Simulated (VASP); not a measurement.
**SrNbO3: the relaxed cell at several levels of theory**

Which functional gives which lattice for SrNbO3? The starting structure is a computed structure from the Materials Project. The first relaxation on each setting starts from this cell expanded by 3 % in volume.

Method: Kohn-Sham DFT with plane waves and PAW; PBEsol, LDA, PBE, PBEsol + D3(BJ), r2SCAN, PBEsol+U (Nb d 2 eV), LDA+U (Nb d 2 eV) and r2SCAN + rVV10, in VASP 6.6.1.

## 1. Starting point

It takes space group Pm-3m (No. 221, cubic). Conventional cell: a = 4.070 Å, b = 4.070 Å, c = 4.070 Å, α = 90.00°, β = 90.00°, γ = 90.00°. Nearest to Nb lie 6 O at 2.03 Å. Nearest to Sr lie 12 O at 2.88 Å. Nearest to O lie 2 Nb at 2.03 Å and 4 Sr at 2.88 Å. Farther neighbours and most contacts between anions are not listed.

## 2. Relaxation with PBEsol

PBEsol restores the gradient expansion of exchange and is tuned for the cells of solids. This run starts from the cell of an earlier relaxation, which isn't shown; the restart sets up the plane waves anew.

INCAR reads:

```
SYSTEM = SrNbO3
PREC = Accurate
ENCUT = 520
EDIFF = 1E-06
NELM = 100
ISMEAR = 1
SIGMA = 0.15
LREAL = .FALSE.
ALGO = Normal
GGA = PS
NBANDS = 26
LASPH = .TRUE.
LORBIT = 11
LWAVE = .FALSE.
LCHARG = .FALSE.
KPAR = 8
IBRION = 2
NSW = 50
ISIF = 3
EDIFFG = -0.006
```

POSCAR reads:

```
SrNbO3
1.0
    4.0175978752      0.0000000000      0.0000000000
    0.0000000000      4.0175978752      0.0000000000
    0.0000000000      0.0000000000      4.0175978752
Nb Sr O
1 1 3
Direct
    0.0000000000      0.0000000000      0.0000000000
    0.5000000000      0.5000000000      0.5000000000
    0.5000000000      0.0000000000      0.0000000000
    0.0000000000      0.0000000000      0.5000000000
    0.0000000000      0.5000000000      0.0000000000
```

KPOINTS reads:

```
Automatic mesh
0
Gamma
8 8 8
0 0 0
```

PAW data sets: Nb_sv, Sr_sv and O (PBE family, release 64).

On the command line:

```console
> mpirun -np 8 vasp_std
```

The log of the run:

```text
[banner, memory and clock lines left out]
running    8 mpi-ranks, on    1 nodes
 distrk:  each k-point on    1 cores,    8 groups
 distr:  one band on    1 cores,    1 groups

 POSCAR found type information on POSCAR NbSrO
 POSCAR found :  3 types and       5 ions
|                                                                             |
|           W    W    AA    RRRRR   N    N  II  N    N   GGGG   !!!           |
|           W    W   A  A   R    R  NN   N  II  NN   N  G    G  !!!           |
|           W    W  A    A  R    R  N N  N  II  N N  N  G       !!!           |
|           W WW W  AAAAAA  RRRRR   N  N N  II  N  N N  G  GGG   !            |
|           WW  WW  A    A  R   R   N   NN  II  N   NN  G    G                |
|           W    W  A    A  R    R  N    N  II  N    N   GGGG   !!!           |
|                                                                             |
|     For optimal performance we recommend to set                             |
|       NCORE = 2 up to number-of-cores-per-socket                            |
|     NCORE specifies how many cores store one orbital (NPAR=cpu/NCORE).      |
|     This setting can greatly improve the performance of VASP for DFT.       |
|     The default, NCORE=1 might be grossly inefficient on modern             |
|     multi-core architectures or massively parallel machines. Do your        |
|     Unfortunately you need to use the default for GW and RPA                |
|     calculations (for HF NCORE is supported but not extensively tested      |
|     yet).                                                                   |
|                                                                             |

|                                                                             |
|               ----> ADVICE to this user running VASP <----                  |
|                                                                             |
|     You enforced a specific xc type in the INCAR file but a different       |
|     [... a line on the potential file left out ...]
|     I HOPE YOU KNOW WHAT YOU ARE DOING!                                     |
|                                                                             |

 LDA part: xc-table for (Slater+PW92), standard interpolation
 POSCAR, INCAR and KPOINTS ok, starting setup
 FFT: planning ... GRIDC
 FFT: planning ... GRID_SOFT
 FFT: planning ... GRID
 WAVECAR not read
 entering main loop
       N       E                     dE             d eps       ncg     rms          rms(c)
DAV:   1     0.358510366603E+03    0.35851E+03   -0.22674E+04  1820   0.157E+03
DAV:   2    -0.225132270074E+02   -0.38102E+03   -0.37390E+03  2256   0.486E+02
DAV:   3    -0.481954869732E+02   -0.25682E+02   -0.25451E+02  2960   0.113E+02
DAV:   4    -0.491943729826E+02   -0.99889E+00   -0.99212E+00  2838   0.182E+01
DAV:   5    -0.492173525089E+02   -0.22980E-01   -0.22613E-01  2676   0.241E+00    0.198E+01
DAV:   6    -0.432202535079E+02    0.59971E+01   -0.35899E+01  2718   0.388E+01    0.126E+01
DAV:   7    -0.430990942445E+02    0.12116E+00   -0.22450E+00  2520   0.104E+01    0.799E+00
DAV:   8    -0.430777824470E+02    0.21312E-01   -0.33545E-01  2624   0.448E+00    0.625E-01
DAV:   9    -0.430755298217E+02    0.22526E-02   -0.50327E-02  3006   0.134E+00    0.427E-01
DAV:  10    -0.430758818013E+02   -0.35198E-03   -0.52369E-03  2852   0.589E-01    0.101E-01
DAV:  11    -0.430759018902E+02   -0.20089E-04   -0.48494E-04  2684   0.209E-01    0.555E-02
DAV:  12    -0.430759192639E+02   -0.17374E-04   -0.15858E-04  2730   0.978E-02    0.158E-02
DAV:  13    -0.430759192021E+02    0.61832E-07   -0.12812E-05  2658   0.297E-02    0.927E-03
DAV:  14    -0.430759186688E+02    0.53334E-06   -0.13626E-06  1800   0.877E-03
   1 F= -.43075919E+02 E0= -.43075301E+02  d E =-.430759E+02
 curvature:   0.00 expect dE= 0.000E+00 dE for cont linesearch  0.000E+00
 trial: gam= 0.00000 g(F)=  0.000E+00 g(S)=  0.260E-04 ort = 0.000E+00 (trialstep = 0.100E+01)
 search vector abs. value=  0.260E-04
 reached required accuracy - stopping structural energy minimisation
```

The job ended after 6.6 s (8 MPI ranks of Intel Xeon 6975P-C (Granite Rapids), shared host; peak memory 1.6 GiB; 48 s of CPU time).

Lines that name or quote the potential files are left out of all logs, and their timing lines are given in words.

From OUTCAR (step 2):

```text
ion  position               nearest neighbor table
   1  0.000  0.000  0.000-   3 2.01   4 2.01   5 2.01   4 2.01   5 2.01   3 2.01   2 3.48   2 3.48
                             2 3.48   2 3.48   2 3.48   2 3.48   2 3.48   2 3.48
   2  0.500  0.500  0.500-   3 2.84   4 2.84   5 2.84   3 2.84   5 2.84   3 2.84   4 2.84   3 2.84
                             4 2.84   5 2.84   5 2.84   4 2.84   1 3.48   1 3.48   1 3.48   1 3.48
   3  0.500  0.000  0.000-   1 2.01   1 2.01   2 2.84   2 2.84   2 2.84   2 2.84
   4  0.000  0.000  0.500-   1 2.01   1 2.01   2 2.84   2 2.84   2 2.84   2 2.84
   5  0.000  0.500  0.000-   1 2.01   1 2.01   2 2.84   2 2.84   2 2.84   2 2.84

  LATTYP: Found a simple cubic cell.
 ALAT       =     4.0175978752

 Subroutine GETGRP returns: Found 48 space group operations
 (whereof 48 operations were pure point group operations)

The static configuration has the point symmetry O_h .

 Found     35 irreducible k-points:

   k-points           NKPTS =     35   k-points in BZ     NKDIM =     35   number of bands    NBANDS=     26

   dimension x,y,z NGX =    30 NGY =   30 NGZ =   30
   dimension x,y,z NGXF=    60 NGYF=   60 NGZF=   60

   ENCUT  =  520.0 eV  38.22 Ry    6.18 a.u.   7.47  7.47  7.47*2*pi/ulx,y,z

   NELECT =      41.0000    total number of electrons

 k-points in reciprocal lattice and weights: Automatic mesh
   0.00000000  0.00000000  0.00000000       0.002
   0.12500000  0.00000000  0.00000000       0.012
   0.25000000  0.00000000  0.00000000       0.012
   0.37500000  0.00000000  0.00000000       0.012
   0.50000000  0.00000000  0.00000000       0.006
   0.12500000  0.12500000  0.00000000       0.023
   0.25000000  0.12500000  0.00000000       0.047
   0.37500000  0.12500000  0.00000000       0.047
   0.50000000  0.12500000  0.00000000       0.023
[...]
0.50000000  0.50000000  0.37500000       0.012
   0.50000000  0.50000000  0.50000000       0.002

 average (electrostatic) potential at core
       1 -82.3713       2 -34.3484       3 -69.1865       4 -69.1865       5 -69.1865

 E-fermi :   7.9670

 k-point     1 :       0.0000    0.0000    0.0000
  band No.  band energies     occupation
    ...
     19       3.7289      2.00000
     20       3.7289      2.00000
     21       6.5278      2.00000
     22       6.5278      2.00000
     23       6.5278      2.00000
     24       9.4039     -0.00000
     25       9.4039     -0.00000
     26       9.4352     -0.00000

 k-point     2 :       0.1250    0.0000    0.0000
  band No.  band energies     occupation
    ...
     19       3.6633      2.00000
     20       3.6633      2.00000
     21       6.5691      2.00000
     22       6.9626      2.00000
     23       6.9626      2.00000
     24       9.6260     -0.00000
     25       9.6584     -0.00000
     26       9.7899     -0.00000

 k-point     3 :       0.2500    0.0000    0.0000
  band No.  band energies     occupation
    ...
     19       3.5805      2.00000
     20       3.5805      2.00000
     21       6.6740      2.00000
     22       7.9104      1.59113
     23       7.9104      1.59113
     24      10.1901     -0.00000
     25      10.2693     -0.00000
     26      10.6989     -0.00000

  Total        0.0299765      0.0299765      0.0299765     -0.0000000     -0.0000000      0.0000000
  in kB        0.7406132      0.7406132      0.7406132     -0.0000000     -0.0000000      0.0000000
  external PRESSURE =       0.7406132 kB  Pullay stress =       0.0000000 kB

  energy-cutoff  :      520.00
  volume of cell :       64.85
      direct lattice vectors                 reciprocal lattice vectors
     4.017597875  0.000000000  0.000000000     0.248904950  0.000000000  0.000000000
     0.000000000  4.017597875  0.000000000     0.000000000  0.248904950  0.000000000
     0.000000000  0.000000000  4.017597875     0.000000000  0.000000000  0.248904950

 POSITION                                       TOTAL-FORCE (eV/Angst)
 -----------------------------------------------------------------------------------
      0.00000      0.00000      0.00000         0.000000      0.000000      0.000000
      2.00880      2.00880      2.00880         0.000000      0.000000      0.000000
      2.00880      0.00000      0.00000         0.000000      0.000000      0.000000
      0.00000      0.00000      2.00880         0.000000      0.000000      0.000000
      0.00000      2.00880      0.00000         0.000000      0.000000      0.000000
 -----------------------------------------------------------------------------------
    total drift:                                0.000000     -0.000000      0.000000

  FREE ENERGIE OF THE ION-ELECTRON SYSTEM (eV)
  ---------------------------------------------------
  free  energy   TOTEN  =       -43.0759186688 eV

  energy  without entropy=      -43.0740650885  energy(sigma->0) =      -43.07530081

 reached required accuracy - stopping structural energy minimisation

 total charge
# of ion       s       p       d       tot
------------------------------------------
    1        2.190   6.124   2.271  10.586
    2        1.993   5.746   0.191   7.930
    3        1.557   3.478   0.000   5.036
    4        1.557   3.478   0.000   5.036
    5        1.557   3.478   0.000   5.036
--------------------------------------------------
tot          8.855  22.305   2.463  33.623

[... 3 further parts left out ...]
```

CONTCAR:

```
SrNbO3
   1.00000000000000
     4.0175978751999999    0.0000000000000000    0.0000000000000000
     0.0000000000000000    4.0175978751999999    0.0000000000000000
     0.0000000000000000    0.0000000000000000    4.0175978751999999
  Nb              Sr              O
     1     1     3
Direct
     0.0000000000000000    0.0000000000000000    0.0000000000000000
     0.5000000000000000    0.5000000000000000    0.5000000000000000
     0.5000000000000000    0.0000000000000000    0.0000000000000000
     0.0000000000000000    0.0000000000000000    0.5000000000000000
     0.0000000000000000    0.5000000000000000    0.0000000000000000
```

This run has no spin polarisation. Its electron count is odd, so without a moment it is a metal by construction. The PAW data sets were made with PBE, which is usual practice but a small mismatch for other functionals. The run keeps the 48 symmetry operations of its start, so it cannot find a distortion of lower symmetry.

With PBEsol the relaxed cell holds 12.970 Å³ an atom, -3.79 % against the starting cell, with a = 4.018 Å.

## 3. Relaxation with LDA

LDA, the lowest rung, knows the local density alone. This run starts from the cell of an earlier relaxation, which isn't shown; the restart sets up the plane waves anew.

INCAR, as its differences from that of step 2:

```diff
@@ -9,3 +9,3 @@
 ALGO = Normal
-GGA = PS
+GGA = CA
 NBANDS = 26
```

POSCAR, as its differences from that of step 2:

```diff
@@ -2,5 +2,5 @@
 1.0
-    4.0175978752      0.0000000000      0.0000000000
-    0.0000000000      4.0175978752      0.0000000000
-    0.0000000000      0.0000000000      4.0175978752
+    3.9874292520      0.0000000000      0.0000000000
+    0.0000000000      3.9874292520      0.0000000000
+    0.0000000000      0.0000000000      3.9874292520
 Nb Sr O
```

KPOINTS is that of step 2.

PAW data sets: Nb_sv, Sr_sv and O (LDA family, release 64).

On the command line:

```console
> mpirun -np 8 vasp_std
```

The log of the run:

```text
[banner, memory and clock lines left out]
running    8 mpi-ranks, on    1 nodes
[...]
[... a notice as in an earlier step ...]

 LDA part: xc-table for (Slater(with rela. corr.)+CA(PZ))
 , standard interpolation
 POSCAR, INCAR and KPOINTS ok, starting setup
[...]
entering main loop
       N       E                     dE             d eps       ncg     rms          rms(c)
DAV:   1     0.382906810933E+03    0.38291E+03   -0.22597E+04  1820   0.158E+03
DAV:   2    -0.224149607643E+02   -0.40532E+03   -0.39652E+03  2316   0.518E+02
DAV:   3    -0.507936508761E+02   -0.28379E+02   -0.28151E+02  3064   0.122E+02
DAV:   4    -0.518196403095E+02   -0.10260E+01   -0.10200E+01  2856   0.191E+01
[...]
DAV:  12    -0.453024528696E+02    0.59058E-05   -0.13054E-04  2470   0.868E-02    0.134E-02
DAV:  13    -0.453024528959E+02   -0.26328E-07   -0.12427E-05  2712   0.295E-02    0.595E-03
DAV:  14    -0.453024528335E+02    0.62483E-07   -0.87773E-07  1548   0.836E-03
   1 F= -.45302453E+02 E0= -.45301833E+02  d E =-.453025E+02
[...]
reached required accuracy - stopping structural energy minimisation
```

Run time: 4.8 s. Hardware: 8 MPI ranks; peak memory 1.5 GiB; 34 s of CPU time.

From OUTCAR (step 3):

```text
  Total        0.0037336      0.0037336      0.0037336      0.0000000     -0.0000000      0.0000000
  in kB        0.0943541      0.0943541      0.0943541      0.0000000     -0.0000000      0.0000000
  external PRESSURE =       0.0943541 kB  Pullay stress =       0.0000000 kB

 POSITION                                       TOTAL-FORCE (eV/Angst)
 -----------------------------------------------------------------------------------
      0.00000      0.00000      0.00000         0.000000      0.000000      0.000000
      1.99371      1.99371      1.99371         0.000000      0.000000      0.000000
      1.99371      0.00000      0.00000         0.000000      0.000000      0.000000
      0.00000      0.00000      1.99371         0.000000      0.000000      0.000000
      0.00000      1.99371      0.00000         0.000000      0.000000      0.000000
 -----------------------------------------------------------------------------------
    total drift:                                0.000000     -0.000000      0.000000

  FREE ENERGIE OF THE ION-ELECTRON SYSTEM (eV)
  ---------------------------------------------------
  free  energy   TOTEN  =       -45.3024528335 eV

  energy  without entropy=      -45.3005935822  energy(sigma->0) =      -45.30183308

[... 2 parts as in an earlier step ...]

[... 2 further parts left out ...]
[key lines of the parts left out:]
E-fermi :   8.0804
```

With LDA the relaxed cell holds 12.680 Å³ an atom, -5.94 % against the starting cell, with a = 3.987 Å. That is -2.24 % from PBEsol.

## 4. Relaxation with PBE

PBE, the usual starting point, adds the gradient of the density. This run starts from the cell of an earlier relaxation, which isn't shown; the restart sets up the plane waves anew.

INCAR, as its differences from that of step 3:

```diff
@@ -9,3 +9,3 @@
 ALGO = Normal
-GGA = CA
+GGA = PE
 NBANDS = 26
```

POSCAR, as its differences from that of step 3:

```diff
@@ -2,5 +2,5 @@
 1.0
-    3.9874292520      0.0000000000      0.0000000000
-    0.0000000000      3.9874292520      0.0000000000
-    0.0000000000      0.0000000000      3.9874292520
+    4.0616603492      0.0000000000      0.0000000000
+    0.0000000000      4.0616603492      0.0000000000
+    0.0000000000      0.0000000000      4.0616603492
 Nb Sr O
```

KPOINTS is that of step 3.

Potentials, in the order of the species: Nb_sv, Sr_sv and O (PBE family, release 64).

On the command line:

```console
> mpirun -np 8 vasp_std
```

The log of the run:

```text
[banner, memory and clock lines left out]
running    8 mpi-ranks, on    1 nodes
[...]
[... a notice as in an earlier step ...]

 LDA part: xc-table for (Slater+PW92), standard interpolation
 POSCAR, INCAR and KPOINTS ok, starting setup
[...]
entering main loop
       N       E                     dE             d eps       ncg     rms          rms(c)
DAV:   1     0.358021548754E+03    0.35802E+03   -0.22881E+04  1820   0.156E+03
DAV:   2    -0.214472012522E+02   -0.37947E+03   -0.37177E+03  2318   0.481E+02
DAV:   3    -0.468499568276E+02   -0.25403E+02   -0.25207E+02  2936   0.112E+02
DAV:   4    -0.478223800268E+02   -0.97242E+00   -0.96223E+00  2902   0.185E+01
[...]
DAV:  12    -0.409870782879E+02   -0.50999E-04   -0.13625E-04  2758   0.925E-02    0.142E-02
DAV:  13    -0.409870803141E+02   -0.20263E-05   -0.11532E-05  2696   0.301E-02    0.137E-02
DAV:  14    -0.409870798364E+02    0.47775E-06   -0.18351E-06  1838   0.103E-02
   1 F= -.40987080E+02 E0= -.40986457E+02  d E =-.409871E+02
[...]
reached required accuracy - stopping structural energy minimisation
```

It took 7 s on 8 MPI ranks; peak memory 1.7 GiB.

OUTCAR, selected parts (step 4):

```text
  Total       -0.0170260     -0.0170260     -0.0170260      0.0000000      0.0000000     -0.0000000
  in kB       -0.4071107     -0.4071107     -0.4071107      0.0000000      0.0000000     -0.0000000
  external PRESSURE =      -0.4071107 kB  Pullay stress =       0.0000000 kB

 POSITION                                       TOTAL-FORCE (eV/Angst)
 -----------------------------------------------------------------------------------
      0.00000      0.00000      0.00000         0.000000      0.000000      0.000000
      2.03083      2.03083      2.03083         0.000000      0.000000      0.000000
      2.03083      0.00000      0.00000         0.000000      0.000000      0.000000
      0.00000      0.00000      2.03083         0.000000      0.000000      0.000000
      0.00000      2.03083      0.00000         0.000000      0.000000      0.000000
 -----------------------------------------------------------------------------------
    total drift:                                0.000000     -0.000000      0.000000

  FREE ENERGIE OF THE ION-ELECTRON SYSTEM (eV)
  ---------------------------------------------------
  free  energy   TOTEN  =       -40.9870798364 eV

  energy  without entropy=      -40.9852120305  energy(sigma->0) =      -40.98645723

[... 2 parts as in an earlier step ...]

[... 2 further parts left out ...]
[key lines of the parts left out:]
E-fermi :   7.7675
```

With PBE the relaxed cell holds 13.401 Å³ an atom, -0.59 % against the starting cell, with a = 4.062 Å. That is +3.33 % from PBEsol.

(Part 1 of 3 ends here.)

[Lines on the potential files, build, host, timing and source positions are cut from VASP's logs without a mark.]

[Logs are printed without paths, hosts, clocks, repeated set-up lines and the standing remarks that a program may print on its own settings, such as how far it seeks lower states.]

[Hosts, paths, dates, database ids (printed as entryN), source tags and the programs' standing remarks are cut or masked in the printed files.]
